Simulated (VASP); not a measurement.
# CaZn3 (Pm-3m) in VASP: single point with PBEsol+D3(BJ)

Aim: the single point of CaZn3 with PBEsol+D3(BJ).

Program: VASP 6.6.1. These are calculated values, not measurements. Logs are shortened: lines on timing, memory, paths and dates and some standing lists are left out, and cuts for length are marked.

### 1 The cell of the first run

It takes space group Pm-3m (No. 221, cubic). The conventional cell has a = 4.335 Å, b = 4.335 Å, c = 4.335 Å, α = 90.00°, β = 90.00°, γ = 90.00°. Ca (site symmetry m-3m) has 12 Zn at 3.07 Å within 4.0 Å. Zn (site symmetry 4/mmm) has 4 Ca at 3.07 Å and 8 Zn at 3.07 Å within 4.0 Å.

### 2 Single point, PBEsol+D3(BJ)

INCAR

```
PREC     = Accurate       # precision mode
ENCUT    = 500            # plane-wave cutoff, eV
EDIFF    = 1E-6           # SCF threshold, eV
ISMEAR   = -1             # smearing method
SIGMA    = 0.1            # smearing width, eV
LREAL    = False          # projectors in reciprocal space
LASPH    = True           # aspherical terms in the spheres
NELM     = 120            # most SCF steps
ALGO     = Normal         # electronic algorithm
ISIF     = 2              # what is computed and relaxed
LWAVE    = False          # write WAVECAR
LCHARG   = True           # write CHGCAR
GGA      = PS             # functional
IVDW     = 12             # dispersion correction
LELF     = True           # ELF
LVHAR    = True         
NBANDS   = 31             # bands
GGA_COMPAT= False
```

KPOINTS

```
regular mesh
0
Gamma
  5 5 5
```

POSCAR

```
CaZn3
1.0
    4.3348360000      0.0000000000      0.0000000000
    0.0000000000      4.3348360000      0.0000000000
    0.0000000000      0.0000000000      4.3348360000
Ca Zn
1 3
Direct
    0.0000000000      0.0000000000      0.0000000000
    0.5000000000      0.5000000000      0.0000000000
    0.5000000000      0.0000000000      0.5000000000
    0.0000000000      0.5000000000      0.5000000000
```

Potentials or basis: VASP PAW PBE potentials, release 64 (Ca_sv, Zn).

Started as:

```bash
> cat potpaw_PBE.64/Ca_sv/POTCAR potpaw_PBE.64/Zn/POTCAR > POTCAR
> mpirun -np 1 vasp_std > vasp.out
```

OUTCAR:

```text
PREC = Accurate
   ENCUT = 500
   EDIFF = 1E-6
   ISMEAR = -1
   LREAL = False
   LASPH = True
   NELM = 120
   ISIF = 2
   GGA = PS
   IVDW = 12
 IVDW          = 12

 ion  position               nearest neighbor table
   1  0.000  0.000  0.000-   2 3.07   3 3.07   4 3.07   3 3.07   4 3.07   2 3.07   4 3.07   4 3.07
                             2 3.07   3 3.07   3 3.07   2 3.07
   2  0.500  0.500  0.000-   1 3.07   1 3.07   1 3.07   1 3.07
   3  0.500  0.000  0.500-   1 3.07   1 3.07   1 3.07   1 3.07
   4  0.000  0.500  0.500-   1 3.07   1 3.07   1 3.07   1 3.07

  LATTYP: Found a simple cubic cell.
 ALAT       =     4.3348360000

  Lattice vectors:

 A1 = (   4.3348360000,   0.0000000000,   0.0000000000)
 A2 = (   0.0000000000,   4.3348360000,   0.0000000000)
 A3 = (   0.0000000000,   0.0000000000,   4.3348360000)

Analysis of symmetry for initial positions (statically):
=====================================================================
 Subroutine PRICEL returns:
 Original cell was already a primitive cell.

 Routine SETGRP: Setting up the symmetry group for a
 simple cubic supercell.

 Subroutine GETGRP returns: Found 48 space group operations
 (whereof 48 operations were pure point group operations)
 out of a pool of 48 trial point group operations.

The static configuration has the point symmetry O_h .

Analysis of symmetry for dynamics (positions and initial velocities):
=====================================================================
 Subroutine PRICEL returns:
 Original cell was already a primitive cell.

 Routine SETGRP: Setting up the symmetry group for a
 simple cubic supercell.

 Subroutine GETGRP returns: Found 48 space group operations
 (whereof 48 operations were pure point group operations)
 out of a pool of 48 trial point group operations.

The dynamic configuration has the point symmetry O_h .

 Subroutine INISYM returns: Found 48 space group operations
 (whereof 48 operations are pure point group operations),
 and found     1 'primitive' translations

----------------------------------------------------------------------------------------

                                     Primitive cell

  volume of cell :      81.4550

  direct lattice vectors                    reciprocal lattice vectors
     4.334836000  0.000000000  0.000000000     0.230689235  0.000000000  0.000000000
     0.000000000  4.334836000  0.000000000     0.000000000  0.230689235  0.000000000
     0.000000000  0.000000000  4.334836000     0.000000000  0.000000000  0.230689235

  length of vectors
     4.334836000  4.334836000  4.334836000     0.230689235  0.230689235  0.230689235

  position of ions in fractional coordinates (direct lattice)
     0.000000000  0.000000000  0.000000000
     0.500000000  0.500000000  0.000000000
     0.500000000  0.000000000  0.500000000
     0.000000000  0.500000000  0.500000000

  ion indices of the primitive-cell ions
   primitive index   ion index
                 1           1
                 2           2
                 3           3
                 4           4

----------------------------------------------------------------------------------------

 KPOINTS: regular mesh

Automatic generation of k-mesh.
 Grid dimensions read from file:
 generate k-points for:    5    5    5

 Generating k-lattice:

  Cartesian coordinates                     Fractional coordinates (reciprocal lattice)
     0.046137847  0.000000000  0.000000000     0.200000000  0.000000000  0.000000000
     0.000000000  0.046137847  0.000000000     0.000000000  0.200000000  0.000000000
     0.000000000  0.000000000  0.046137847     0.000000000  0.000000000  0.200000000

  Length of vectors
     0.046137847  0.046137847  0.046137847

  Shift w.r.t. Gamma in fractional coordinates (k-lattice)
     0.000000000  0.000000000  0.000000000

 Subroutine IBZKPT returns following result:
 ===========================================

 Found     10 irreducible k-points:

 Following reciprocal coordinates:
            Coordinates               Weight
  0.000000  0.000000  0.000000      1.000000
  0.200000  0.000000  0.000000      6.000000
  0.400000  0.000000  0.000000      6.000000
  0.200000  0.200000  0.000000     12.000000
  0.400000  0.200000  0.000000     24.000000
  0.400000  0.400000  0.000000     12.000000
  0.200000  0.200000  0.200000      8.000000
  0.400000  0.200000  0.200000     24.000000
  0.400000  0.400000  0.200000     24.000000
  0.400000  0.400000  0.400000      8.000000
   k-points           NKPTS =     10   k-points in BZ     NKDIM =     10   number of bands    NBANDS=     31
   number of dos      NEDOS =    301   number of ions     NIONS =      4
   total plane-waves  NPLWV =  32768
   dimension x,y,z NGX =    32 NGY =   32 NGZ =   32
   dimension x,y,z NGXF=    64 NGYF=   64 NGZF=   64
   ions per type =               1   3
   NGX,Y,Z   is equivalent  to a cutoff of  12.27, 12.27, 12.27 a.u.
   NGXF,Y,Z  is equivalent  to a cutoff of  24.54, 24.54, 24.54 a.u.
 SYSTEM =  unknown system
   PREC   = accura    normal or accurate (medium, high low for compatibility)
   ISTART =      0    job   : 0-new  1-cont  2-samecut
   ICHARG =      2    charge: 1-file 2-atom 10-const
   ISPIN  =      1    spin polarized calculation?
   LNONCOLLINEAR =      F non collinear calculations
   LSORBIT =      F    spin-orbit coupling
   LASPH  =      T    aspherical Exc in radial PAW
   ENCUT  =  500.0 eV  36.75 Ry    6.06 a.u.   7.90  7.90  7.90*2*pi/ulx,y,z
   NELM   =    120;   NELMIN=  2; NELMDL= -5     # of ELM steps
   EDIFF  = 0.1E-05   stopping-criterion for ELM
   LREAL  =      F    real-space projection
   EDIFFG = 0.1E-04   stopping-criterion for IOM
   NSW    =      0    number of steps for IOM
   IBRION =     -1    ionic relax: 0-MD 1-quasi-New 2-CG
   NFREE  =      0    steps in history (QN), initial steepest desc. (CG)
   ISIF   =      2    stress and relaxation
   ISYM   =      2    0-nonsym 1-usesym 2-fastsym
   POTIM  = 0.5000    time-step for ionic-motion
   TEBEG  =    0.0;   TEEND  =   0.0 temperature during run
   PSTRESS=    0.0 pullay stress
   NELECT =      46.0000    total number of electrons
   NUPDOWN=      -1.0000    fix difference up-down
   EMIN   =  10.00;   EMAX   =-10.00  energy-range for DOS
   EFERMI =   0.00;   METHOD = LEGACY
   ISMEAR =    -1;   SIGMA  =   0.10  broadening in eV -4-tet -1-fermi 0-gaus
   EFERMI_NEDOS =   21; number of points for ismear=-14 and -15
   IALGO  =     38    algorithm
   IMIX   =      4    mixing-type and parameters
     AMIX     =   0.40;   BMIX     =  1.00
     AMIX_MAG =   1.60;   BMIX_MAG =  1.00
  volume/ion in A,a.u.               =      20.36       137.42
  Fermi-wavevector in a.u.,A,eV,Ry     =   1.353178  2.557135 24.913483  1.831089
  Thomas-Fermi vector in A             =   2.480455
   LORBIT       =      0    0 simple, 1 ext, 2 COOP (PROOUT), +10 PAW based schemes
   GGA     = PS    functional components
   LHFCALC =     F    Hartree Fock is set to
   AEXX    =    0.0000 exact exchange contribution
   IVDW    =    12    specifies the selected vdW correction
   LEPSILON=     F    determine dielectric tensor
   LRPA    =     F    only Hartree local field effects (RPA)
 non-spin polarized calculation
  energy-cutoff  :      500.00
  volume of cell :       81.46
 maximum number of plane-waves:      2103
 NGX is ok and might be reduce to    32
   NGX = 15   NGY = 15   NGZ = 15

 number of electron      46.0000029 magnetization

 Free energy of the ion-electron system (eV)
  ---------------------------------------------------
  ext. energy  EPLUGINS =         0.00000000
  ---------------------------------------------------
  free energy    TOTEN  =        -7.11262899 eV

  energy without entropy =       -7.03870767  energy(sigma->0) =       -7.07566833

 E-fermi :   2.3533     XC(G=0): -10.3262

 val. band max:        2.2583126680   @ k =   0.4000   0.4000   0.4000
 cond. band min:       2.4559928087   @ k =   0.4000   0.2000   0.2000
 fundamental gap:      0.1976801407
 Fermi energy:         2.3532806615

 k-point     1 :       0.0000    0.0000    0.0000
  band No.  band energies     occupation
      1     -38.2167      2.00000
      2     -19.3573      2.00000
      3     -19.3573      2.00000
      4     -19.3573      2.00000
      5      -5.5607      2.00000
      6      -5.0384      2.00000
[... 23 lines left out ...]
     30       7.9023      0.00000
     31       7.9023      0.00000

 k-point     2 :       0.2000    0.0000    0.0000
  band No.  band energies     occupation
      1     -38.2162      2.00000
      2     -19.3722      2.00000
      3     -19.3566      2.00000
      4     -19.3566      2.00000
      5      -5.2479      2.00000
      6      -5.0055      2.00000
[... 23 lines left out ...]
     30       7.6423      0.00000
     31       8.7854      0.00000

 k-point     3 :       0.4000    0.0000    0.0000
  band No.  band energies     occupation
      1     -38.2153      2.00000
      2     -19.3962      2.00000
      3     -19.3555      2.00000
      4     -19.3555      2.00000
      5      -4.9622      2.00000
      6      -4.9531      2.00000
[... 23 lines left out ...]
     30       7.3164      0.00000
     31       8.3202      0.00000

 k-point     4 :       0.2000    0.2000    0.0000
  band No.  band energies     occupation
      1     -38.2157      2.00000
      2     -19.3721      2.00000
      3     -19.3697      2.00000
      4     -19.3559      2.00000
      5      -5.0546      2.00000
      6      -4.9783      2.00000
[... 159 lines left out ...]
     30       7.0156      0.00000
     31       8.6986      0.00000

 k-point     9 :       0.4000    0.4000    0.2000
  band No.  band energies     occupation
      1     -38.2135      2.00000
      2     -19.3885      2.00000
      3     -19.3876      2.00000
      4     -19.3654      2.00000
      5      -4.9605      2.00000
      6      -4.9219      2.00000
[... 23 lines left out ...]
     30       7.8470      0.00000
     31       8.0167      0.00000

 k-point    10 :       0.4000    0.4000    0.4000
  band No.  band energies     occupation
      1     -38.2128      2.00000
      2     -19.3853      2.00000
      3     -19.3840      2.00000
      4     -19.3840      2.00000
      5      -5.0111      2.00000
      6      -5.0014      2.00000
[... 23 lines left out ...]
     30       8.0375      0.00000
     31       8.0375      0.00000

------------------------ aborting loop because EDIFF is reached ----------------------------------------

 Edisp (eV)   -1.27679

 E8    (eV) :    -0.8576

  FORCE on cell =-STRESS in cart. coord.  units (eV):
  Direction    XX          YY          ZZ          XY          YZ          ZX
  --------------------------------------------------------------------------------------
  -------------------------------------------------------------------------------------
  Total      -2.79209    -2.79209    -2.79209     0.00000     0.00000    -0.00000
  in kB     -54.91889   -54.91889   -54.91889     0.00000     0.00000    -0.00000
  external pressure =      -54.92 kB  Pullay stress =        0.00 kB

 VOLUME and BASIS-vectors are now :
 -----------------------------------------------------------------------------
  energy-cutoff  :      500.00
  volume of cell :       81.46
      direct lattice vectors                 reciprocal lattice vectors
     4.334836000  0.000000000  0.000000000     0.230689235  0.000000000  0.000000000
     0.000000000  4.334836000  0.000000000     0.000000000  0.230689235  0.000000000
     0.000000000  0.000000000  4.334836000     0.000000000  0.000000000  0.230689235

 POSITION                                       TOTAL-FORCE (eV/Angst)
 -----------------------------------------------------------------------------------
      0.00000      0.00000      0.00000         0.000000      0.000000      0.000000
      2.16742      2.16742      0.00000         0.000000      0.000000      0.000000
      2.16742      0.00000      2.16742         0.000000      0.000000      0.000000
      0.00000      2.16742      2.16742         0.000000      0.000000      0.000000
 -----------------------------------------------------------------------------------
    total drift:                                0.000000     -0.000000     -0.000000

  FREE ENERGIE OF THE ION-ELECTRON SYSTEM (eV)
  ---------------------------------------------------
  free  energy   TOTEN  =        -8.3894187324 eV

  energy  without entropy=       -8.3154974158  energy(sigma->0) =       -8.35245807
```

Run time: 27 s. Hardware: 1 thread of Intel Xeon (Emerald Rapids), shared host; peak memory 0.19 GiB.

What came out:

```
Free energy                : -8.3894 eV
Pressure                   : -5.5 GPa
Band gap on the k mesh     : zero (bands 23 and 24 overlap by 1.12 eV)
Dispersion energy per atom : -0.319 eV
```

Caveat: three body term missing; the cell stands under tension; the PAW data sets were made with another functional, which shifts forces and pressure a little.

The gap in the log of VASP goes by the Fermi energy; the results here count the filled bands.